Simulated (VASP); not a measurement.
# RbCl (Fm-3m): thermal expansion, part 3 of 5

How fast does RbCl expand on heating, by the quasi-harmonic approximation? The start is a cell from a database of measured crystal structures.

VASP 6.6.1; PBEsol; plane waves and PAW (Rb_sv, Cl).

So far. Step 6 (Static energy at fixed volume, volume scale 1.02): Little changed from the start: no atom moved by 0.005 Å and no cell edge by 0.1 %.

The database entry behind the starting cell differs from later determinations by our own check (about 0.5 % short), so it need not match the best structure at ambient conditions.

## (7) Force constants in the supercell, volume scale 1.02

System of this step: RbCl. The cell holds 54 atoms: 27 Rb and 27 Cl. Cell: a = 13.982 Å, b = 13.982 Å, c = 13.982 Å, α = 60.0°, β = 60.0°, γ = 60.0°. It derives from RbCl, repeated 3×3×3.

INCAR

```
SYSTEM = RbCl
PREC = Accurate
ENCUT = 400
EDIFF = 1E-07
NELM = 100
ISMEAR = 0
SIGMA = 0.05
LREAL = .FALSE.
ALGO = Normal
GGA = PS
NBANDS = 264
LWAVE = .FALSE.
LCHARG = .FALSE.
KPAR = 4
IBRION = 6
NSW = 1
NFREE = 2
POTIM = 0.015
ISIF = 0
ADDGRID = .TRUE.
```

POSCAR

```
RbCl
1.0
    0.0000000000      9.8870482533      9.8870482533
    9.8870482533      0.0000000000      9.8870482533
    9.8870482533      9.8870482533      0.0000000000
Rb Cl
27 27
Direct
    0.0000000000      0.0000000000      0.0000000000
    0.0000000000      0.0000000000      0.3333333333
    0.0000000000      0.0000000000      0.6666666667
    0.0000000000      0.3333333333      0.0000000000
    0.0000000000      0.3333333333      0.3333333333
    0.0000000000      0.3333333333      0.6666666667
    0.0000000000      0.6666666667      0.0000000000
    0.0000000000      0.6666666667      0.3333333333
    0.0000000000      0.6666666667      0.6666666667
    0.3333333333      0.0000000000      0.0000000000
    0.3333333333      0.0000000000      0.3333333333
    0.3333333333      0.0000000000      0.6666666667
    0.3333333333      0.3333333333      0.0000000000
    0.3333333333      0.3333333333      0.3333333333
    0.3333333333      0.3333333333      0.6666666667
    0.3333333333      0.6666666667      0.0000000000
    0.3333333333      0.6666666667      0.3333333333
    0.3333333333      0.6666666667      0.6666666667
    0.6666666667      0.0000000000      0.0000000000
    0.6666666667      0.0000000000      0.3333333333
    0.6666666667      0.0000000000      0.6666666667
    0.6666666667      0.3333333333      0.0000000000
    0.6666666667      0.3333333333      0.3333333333
    0.6666666667      0.3333333333      0.6666666667
    0.6666666667      0.6666666667      0.0000000000
    0.6666666667      0.6666666667      0.3333333333
    0.6666666667      0.6666666667      0.6666666667
    0.1666666667      0.1666666667      0.1666666667
    0.1666666667      0.1666666667      0.5000000000
    0.1666666667      0.1666666667      0.8333333333
    0.1666666667      0.5000000000      0.1666666667
    0.1666666667      0.5000000000      0.5000000000
    0.1666666667      0.5000000000      0.8333333333
    0.1666666667      0.8333333333      0.1666666667
    0.1666666667      0.8333333333      0.5000000000
    0.1666666667      0.8333333333      0.8333333333
    0.5000000000      0.1666666667      0.1666666667
    0.5000000000      0.1666666667      0.5000000000
    0.5000000000      0.1666666667      0.8333333333
    0.5000000000      0.5000000000      0.1666666667
    0.5000000000      0.5000000000      0.5000000000
    0.5000000000      0.5000000000      0.8333333333
    0.5000000000      0.8333333333      0.1666666667
    0.5000000000      0.8333333333      0.5000000000
    0.5000000000      0.8333333333      0.8333333333
    0.8333333333      0.1666666667      0.1666666667
    0.8333333333      0.1666666667      0.5000000000
    0.8333333333      0.1666666667      0.8333333333
    0.8333333333      0.5000000000      0.1666666667
    0.8333333333      0.5000000000      0.5000000000
    0.8333333333      0.5000000000      0.8333333333
    0.8333333333      0.8333333333      0.1666666667
    0.8333333333      0.8333333333      0.5000000000
    0.8333333333      0.8333333333      0.8333333333
```

KPOINTS

```
Automatic mesh
0
Gamma
2 2 2
0 0 0
```

PAW data sets: Rb_sv and Cl (PBE family, release 64).

On the command line:

```sh
mpirun -np 12 vasp_std
```

What it wrote:

```text
[banner, memory and clock lines left out]
running   12 mpi-ranks, on    1 nodes
[...]
[... a notice as in an earlier step ...]

 [... a notice as in an earlier step ...]

 [... a notice as in an earlier step ...]

 LDA part: xc-table for (Slater+PW92), standard interpolation
 POSCAR, INCAR and KPOINTS ok, starting setup
[...]
entering main loop
       N       E                     dE             d eps       ncg     rms          rms(c)
DAV:   1     0.299621871499E+04    0.29962E+04   -0.16342E+05  1584   0.115E+03
DAV:   2     0.135176095235E+03   -0.28610E+04   -0.27815E+04  2043   0.270E+02
DAV:   3    -0.184323273129E+03   -0.31950E+03   -0.31852E+03  1926   0.891E+01
DAV:   4    -0.194010653469E+03   -0.96874E+01   -0.96698E+01  2133   0.170E+01
[...]
DAV:  14    -0.186148877891E+03    0.29866E-06   -0.66404E-06  2064   0.421E-03    0.689E-03
DAV:  15    -0.186148877114E+03    0.77724E-06   -0.16446E-06  1917   0.194E-03    0.153E-03
DAV:  16    -0.186148877138E+03   -0.24305E-07   -0.42181E-07  1308   0.106E-03
   1 F= -.18614888E+03 E0= -.18614888E+03  d E =-.205704E-15
[... from here on, the cycles between the ionic steps are left out ...]
   2 F= -.18614869E+03 E0= -.18614869E+03  d E =-.175523E-15
   3 F= -.18614869E+03 E0= -.18614869E+03  d E =-.173593E-15
   4 F= -.18614870E+03 E0= -.18614870E+03  d E =-.180731E-15
   5 F= -.18614870E+03 E0= -.18614870E+03  d E =-.207355E-15
 Finite differences progress:
  Degree of freedom:   2/  2
  Displacement:        2/  2
  Total:               4/  4
```

Elapsed: 22 min, on 12 MPI ranks of Intel Xeon 6975P-C (Granite Rapids), shared host; peak memory 22 GiB; 4.4 h of CPU time.

OUTCAR, selected parts (step 7):

```text
 POSITION                                       TOTAL-FORCE (eV/Angst)
 -----------------------------------------------------------------------------------
      0.00000      0.00000      0.00000         0.000125      0.000580      0.000580
      3.29568      3.29568      0.00000        -0.001971      0.000000      0.000015
      6.59137      6.59137      0.00000         0.000130      0.000576     -0.000576
      3.29568      0.00000      3.29568        -0.001971      0.000015      0.000000
      6.59137      3.29568      3.29568        -0.006265      0.000000      0.000000
      9.88705      6.59137      3.29568         0.000434      0.000707      0.000000
      6.59137      0.00000      6.59137         0.000130     -0.000576      0.000576
      9.88705      3.29568      6.59137         0.000434      0.000000      0.000707
     13.18273      6.59137      6.59137        -0.000034     -0.000001     -0.000001
      0.00000      3.29568      3.29568        -0.006964      0.000000      0.000000
      3.29568      6.59137      3.29568        -0.001971     -0.000015      0.000000
      6.59137      9.88705      3.29568         0.000440      0.000711      0.000000
      3.29568      3.29568      6.59137        -0.001971      0.000000     -0.000015
      6.59137      6.59137      6.59137         0.000130      0.000576      0.000576
[...]
-----------------------------------------------------------------------------------
    total drift:                                0.000635      0.000001     -0.000004

  FREE ENERGIE OF THE ION-ELECTRON SYSTEM (eV)
  ---------------------------------------------------
  free  energy   TOTEN  =      -186.1487026807 eV

  energy  without entropy=     -186.1487026807  energy(sigma->0) =     -186.14870268

[... 1 part as in an earlier step ...]

[... 2 further parts left out ...]
[key lines of the parts left out:]
E-fermi :  -1.6862
```

The vibrational free energy by temperature:

```csv
temperature (K),vibrational free energy (meV/atom)
0,16.2
40,15.3
80,9.93
120,0.416
160,-12.3
200,-27.4
240,-44.5
280,-63.3
320,-83.6
360,-105
400,-128
440,-152
480,-176
520,-202
```

## (8) Static energy at fixed volume, volume scale 1.04

System of this step: RbCl. Symmetry: Fm-3m, No. 225, cubic system. Conventional cell: a = 6.634 Å, b = 6.634 Å, c = 6.634 Å, α = 90.00°, β = 90.00°, γ = 90.00°. Nearest to Rb lie 6 Cl at 3.32 Å. Nearest to Cl lie 6 Rb at 3.32 Å. Farther neighbours and most contacts between anions are not listed.

INCAR

```
SYSTEM = RbCl
PREC = Accurate
ENCUT = 400
EDIFF = 1E-08
NELM = 100
ISMEAR = 0
SIGMA = 0.05
LREAL = .FALSE.
ALGO = Normal
GGA = PS
NBANDS = 14
LORBIT = 11
LWAVE = .FALSE.
LCHARG = .FALSE.
KPAR = 12
IBRION = 2
NSW = 30
ISIF = 4
EDIFFG = -0.002
```

POSCAR

```
RbCl
1.0
    0.0000000000      3.3170838881      3.3170838881
    3.3170838881      0.0000000000      3.3170838881
    3.3170838881      3.3170838881      0.0000000000
Rb Cl
1 1
Direct
    0.0000000000      0.0000000000      0.0000000000
    0.5000000000      0.5000000000      0.5000000000
```

KPOINTS

```
Automatic mesh
0
Gamma
9 9 9
0 0 0
```

On the command line:

```sh
mpirun -np 12 vasp_std
```

What it wrote:

```text
[... set-up lines as in an earlier step ...]
 entering main loop
       N       E                     dE             d eps       ncg     rms          rms(c)
DAV:   1     0.743472120329E+02    0.74347E+02   -0.58835E+03   980   0.805E+02
DAV:   2    -0.232747556170E+01   -0.76675E+02   -0.71461E+02  1424   0.160E+02
DAV:   3    -0.710569722309E+01   -0.47782E+01   -0.47556E+01  1276   0.421E+01
DAV:   4    -0.720500315613E+01   -0.99306E-01   -0.99287E-01  1402   0.641E+00
[...]
DAV:  14    -0.689048087632E+01   -0.11853E-07   -0.17774E-07  1052   0.263E-03    0.293E-04
DAV:  15    -0.689048083913E+01    0.37195E-07   -0.11086E-08   972   0.711E-04    0.198E-04
DAV:  16    -0.689048084395E+01   -0.48237E-08   -0.16101E-09   640   0.287E-04
   1 F= -.68904808E+01 E0= -.68904808E+01  d E =-.689048E+01
[...]
reached required accuracy - stopping structural energy minimisation
```

Wall time 3.4 s (12 MPI ranks); peak memory 2.3 GiB.

Parts of OUTCAR (step 8):

```text
  Total       -0.2720386     -0.2720386     -0.2720386      0.0000000      0.0000000      0.0000000
  in kB       -5.9709267     -5.9709267     -5.9709267      0.0000000      0.0000000      0.0000000
  external PRESSURE =      -5.9709267 kB  Pullay stress =       0.0000000 kB

 POSITION                                       TOTAL-FORCE (eV/Angst)
 -----------------------------------------------------------------------------------
      0.00000      0.00000      0.00000        -0.000000      0.000000     -0.000000
      3.31708      3.31708      3.31708         0.000000      0.000000      0.000000
 -----------------------------------------------------------------------------------
    total drift:                                0.000000     -0.000000     -0.000000

  FREE ENERGIE OF THE ION-ELECTRON SYSTEM (eV)
  ---------------------------------------------------
  free  energy   TOTEN  =        -6.8904808439 eV

  energy  without entropy=       -6.8904808439  energy(sigma->0) =       -6.89048084

[... 2 parts as in an earlier step ...]

[... 2 further parts left out ...]
[key lines of the parts left out:]
E-fermi :  -1.7763
```

Little changed from the start: no atom moved by 0.005 Å and no cell edge by 0.1 %.

## (9) Force constants in the supercell, volume scale 1.04

System of this step: RbCl. The cell holds 54 atoms: 27 Rb and 27 Cl. Cell: a = 14.073 Å, b = 14.073 Å, c = 14.073 Å, α = 60.0°, β = 60.0°, γ = 60.0°. It derives from RbCl, repeated 3×3×3.

INCAR

```
SYSTEM = RbCl
PREC = Accurate
ENCUT = 400
EDIFF = 1E-07
NELM = 100
ISMEAR = 0
SIGMA = 0.05
LREAL = .FALSE.
ALGO = Normal
GGA = PS
NBANDS = 264
LWAVE = .FALSE.
LCHARG = .FALSE.
KPAR = 4
IBRION = 6
NSW = 1
NFREE = 2
POTIM = 0.015
ISIF = 0
ADDGRID = .TRUE.
```

POSCAR

```
RbCl
1.0
    0.0000000000      9.9512516643      9.9512516643
    9.9512516643      0.0000000000      9.9512516643
    9.9512516643      9.9512516643      0.0000000000
Rb Cl
27 27
Direct
    0.0000000000      0.0000000000      0.0000000000
    0.0000000000      0.0000000000      0.3333333333
    0.0000000000      0.0000000000      0.6666666667
    0.0000000000      0.3333333333      0.0000000000
    0.0000000000      0.3333333333      0.3333333333
    0.0000000000      0.3333333333      0.6666666667
    0.0000000000      0.6666666667      0.0000000000
    0.0000000000      0.6666666667      0.3333333333
    0.0000000000      0.6666666667      0.6666666667
    0.3333333333      0.0000000000      0.0000000000
    0.3333333333      0.0000000000      0.3333333333
    0.3333333333      0.0000000000      0.6666666667
    0.3333333333      0.3333333333      0.0000000000
    0.3333333333      0.3333333333      0.3333333333
    0.3333333333      0.3333333333      0.6666666667
    0.3333333333      0.6666666667      0.0000000000
    0.3333333333      0.6666666667      0.3333333333
    0.3333333333      0.6666666667      0.6666666667
    0.6666666667      0.0000000000      0.0000000000
    0.6666666667      0.0000000000      0.3333333333
    0.6666666667      0.0000000000      0.6666666667
    0.6666666667      0.3333333333      0.0000000000
    0.6666666667      0.3333333333      0.3333333333
    0.6666666667      0.3333333333      0.6666666667
    0.6666666667      0.6666666667      0.0000000000
    0.6666666667      0.6666666667      0.3333333333
    0.6666666667      0.6666666667      0.6666666667
    0.1666666667      0.1666666667      0.1666666667
    0.1666666667      0.1666666667      0.5000000000
    0.1666666667      0.1666666667      0.8333333333
    0.1666666667      0.5000000000      0.1666666667
    0.1666666667      0.5000000000      0.5000000000
    0.1666666667      0.5000000000      0.8333333333
    0.1666666667      0.8333333333      0.1666666667
    0.1666666667      0.8333333333      0.5000000000
    0.1666666667      0.8333333333      0.8333333333
    0.5000000000      0.1666666667      0.1666666667
    0.5000000000      0.1666666667      0.5000000000
    0.5000000000      0.1666666667      0.8333333333
    0.5000000000      0.5000000000      0.1666666667
    0.5000000000      0.5000000000      0.5000000000
    0.5000000000      0.5000000000      0.8333333333
    0.5000000000      0.8333333333      0.1666666667
    0.5000000000      0.8333333333      0.5000000000
    0.5000000000      0.8333333333      0.8333333333
    0.8333333333      0.1666666667      0.1666666667
    0.8333333333      0.1666666667      0.5000000000
    0.8333333333      0.1666666667      0.8333333333
    0.8333333333      0.5000000000      0.1666666667
    0.8333333333      0.5000000000      0.5000000000
    0.8333333333      0.5000000000      0.8333333333
    0.8333333333      0.8333333333      0.1666666667
    0.8333333333      0.8333333333      0.5000000000
    0.8333333333      0.8333333333      0.8333333333
```

KPOINTS

```
Automatic mesh
0
Gamma
2 2 2
0 0 0
```

On the command line:

```sh
mpirun -np 12 vasp_std
```

What it wrote:

```text
[... set-up lines as in an earlier step ...]
 entering main loop
       N       E                     dE             d eps       ncg     rms          rms(c)
DAV:   1     0.300125781980E+04    0.30013E+04   -0.16290E+05  1584   0.115E+03
DAV:   2     0.133399283165E+03   -0.28679E+04   -0.27933E+04  2052   0.269E+02
DAV:   3    -0.184260947603E+03   -0.31766E+03   -0.31665E+03  1926   0.892E+01
DAV:   4    -0.194095389015E+03   -0.98344E+01   -0.98170E+01  2151   0.169E+01
[...]
DAV:  14    -0.186046788722E+03   -0.80176E-06   -0.72324E-06  1992   0.438E-03    0.641E-03
DAV:  15    -0.186046787954E+03    0.76830E-06   -0.11973E-06  1899   0.168E-03    0.140E-03
DAV:  16    -0.186046788018E+03   -0.64330E-07   -0.40119E-07  1290   0.103E-03
   1 F= -.18604679E+03 E0= -.18604679E+03  d E =-.330628E-11
[...]
2 F= -.18604662E+03 E0= -.18604662E+03  d E =-.288790E-11
[...]
3 F= -.18604662E+03 E0= -.18604662E+03  d E =-.292886E-11
[...]
4 F= -.18604663E+03 E0= -.18604663E+03  d E =-.295731E-11
[...]
5 F= -.18604663E+03 E0= -.18604663E+03  d E =-.308491E-11
 Finite differences progress:
  Degree of freedom:   2/  2
  Displacement:        2/  2
  Total:               4/  4
```

The job ended after 23 min (12 MPI ranks; peak memory 22 GiB).

OUTCAR, selected parts (step 9):

```text
 POSITION                                       TOTAL-FORCE (eV/Angst)
 -----------------------------------------------------------------------------------
      0.00000      0.00000      0.00000         0.000132      0.000541      0.000541
      3.31708      3.31708      0.00000        -0.001950      0.000000      0.000013
      6.63417      6.63417      0.00000         0.000135      0.000538     -0.000538
      3.31708      0.00000      3.31708        -0.001950      0.000013      0.000000
      6.63417      3.31708      3.31708        -0.005535      0.000000      0.000000
      9.95125      6.63417      3.31708         0.000417      0.000648      0.000000
      6.63417      0.00000      6.63417         0.000135     -0.000538      0.000538
      9.95125      3.31708      6.63417         0.000417      0.000000      0.000648
     13.26834      6.63417      6.63417        -0.000016     -0.000001     -0.000001
      0.00000      3.31708      3.31708        -0.006149      0.000000      0.000000
      3.31708      6.63417      3.31708        -0.001950     -0.000013      0.000000
      6.63417      9.95125      3.31708         0.000422      0.000652      0.000000
      3.31708      3.31708      6.63417        -0.001950      0.000000     -0.000013
      6.63417      6.63417      6.63417         0.000135      0.000538      0.000538
[...]
-----------------------------------------------------------------------------------
    total drift:                               -0.000136      0.000001     -0.000004

  FREE ENERGIE OF THE ION-ELECTRON SYSTEM (eV)
  ---------------------------------------------------
  free  energy   TOTEN  =      -186.0466265308 eV

  energy  without entropy=     -186.0466265308  energy(sigma->0) =     -186.04662653

[... 1 part as in an earlier step ...]

[... 2 further parts left out ...]
[key lines of the parts left out:]
E-fermi :  -1.8024
```

Vibrational free energy against temperature:

```csv
temperature (K),vibrational free energy (meV/atom)
0,15.6
40,14.6
80,9.01
120,-0.823
160,-13.8
200,-29.3
240,-46.8
280,-66.0
320,-86.7
360,-109
400,-132
440,-156
480,-181
520,-207
```

## (10) Static energy at fixed volume, volume scale 0.98

System of this step: RbCl. Symmetry: Fm-3m, No. 225, cubic system. Conventional cell: a = 6.504 Å, b = 6.504 Å, c = 6.504 Å, α = 90.00°, β = 90.00°, γ = 90.00°. Rb has 6 Cl at 3.25 Å nearest. Nearest to Cl lie 6 Rb at 3.25 Å. Farther neighbours and most contacts between anions are not listed.

INCAR

```
SYSTEM = RbCl
PREC = Accurate
ENCUT = 400
EDIFF = 1E-08
NELM = 100
ISMEAR = 0
SIGMA = 0.05
LREAL = .FALSE.
ALGO = Normal
GGA = PS
NBANDS = 14
LORBIT = 11
LWAVE = .FALSE.
LCHARG = .FALSE.
KPAR = 12
IBRION = 2
NSW = 30
ISIF = 4
EDIFFG = -0.002
```

POSCAR

```
RbCl
1.0
    0.0000000000      3.2520261836      3.2520261836
    3.2520261836      0.0000000000      3.2520261836
    3.2520261836      3.2520261836      0.0000000000
Rb Cl
1 1
Direct
    0.0000000000      0.0000000000      0.0000000000
    0.5000000000      0.5000000000      0.5000000000
```

KPOINTS

```
Automatic mesh
0
Gamma
9 9 9
0 0 0
```

On the command line:

```sh
mpirun -np 12 vasp_std
```

What it wrote:

```text
[... set-up lines as in an earlier step ...]
 entering main loop
       N       E                     dE             d eps       ncg     rms          rms(c)
DAV:   1     0.758221060577E+02    0.75822E+02   -0.60007E+03   980   0.809E+02
DAV:   2    -0.213108618973E+01   -0.77953E+02   -0.71775E+02  1390   0.166E+02
DAV:   3    -0.708574897841E+01   -0.49547E+01   -0.49317E+01  1326   0.433E+01
DAV:   4    -0.719294276802E+01   -0.10719E+00   -0.10718E+00  1344   0.659E+00
[...]
DAV:  14    -0.689385161890E+01   -0.82809E-08   -0.22761E-07  1010   0.304E-03    0.424E-04
DAV:  15    -0.689385157209E+01    0.46812E-07   -0.14085E-08   954   0.853E-04    0.216E-04
DAV:  16    -0.689385157137E+01    0.72237E-09   -0.12136E-09   598   0.274E-04
   1 F= -.68938516E+01 E0= -.68938516E+01  d E =-.689385E+01
[...]
reached required accuracy - stopping structural energy minimisation
```

Wall time 3.6 s (12 MPI ranks); peak memory 2.1 GiB; 35 s of CPU time.

Parts of OUTCAR (step 10):

```text
  Total        0.1463953      0.1463953      0.1463953     -0.0000000     -0.0000000      0.0000000
  in kB        3.4099321      3.4099321      3.4099321     -0.0000000     -0.0000000      0.0000000
  external PRESSURE =       3.4099321 kB  Pullay stress =       0.0000000 kB

 POSITION                                       TOTAL-FORCE (eV/Angst)
 -----------------------------------------------------------------------------------
      0.00000      0.00000      0.00000        -0.000000      0.000000     -0.000000
      3.25203      3.25203      3.25203         0.000000     -0.000000      0.000000
 -----------------------------------------------------------------------------------
    total drift:                                0.000000      0.000000      0.000000

  FREE ENERGIE OF THE ION-ELECTRON SYSTEM (eV)
  ---------------------------------------------------
  free  energy   TOTEN  =        -6.8938515714 eV

  energy  without entropy=       -6.8938515714  energy(sigma->0) =       -6.89385157

[... 2 parts as in an earlier step ...]

[... 2 further parts left out ...]
[key lines of the parts left out:]
E-fermi :  -1.5349
```

Little changed from the start: no atom moved by 0.005 Å and no cell edge by 0.1 %.

(Part 3 of 5 ends here.)

[Lines on the potential files, build, host, timing and source positions are cut from VASP's logs without a mark.]

[Logs are printed without paths, hosts, clocks, repeated set-up lines and the standing remarks that a program may print on its own settings, such as how far it seeks lower states.]

[Hosts, paths, dates, database ids (printed as entryN), source tags and the programs' standing remarks are cut or masked in the printed files.]

[In band tables of VASP the shares of atoms and orbitals are scaled to a sum of 1 inside the atoms' spheres.]
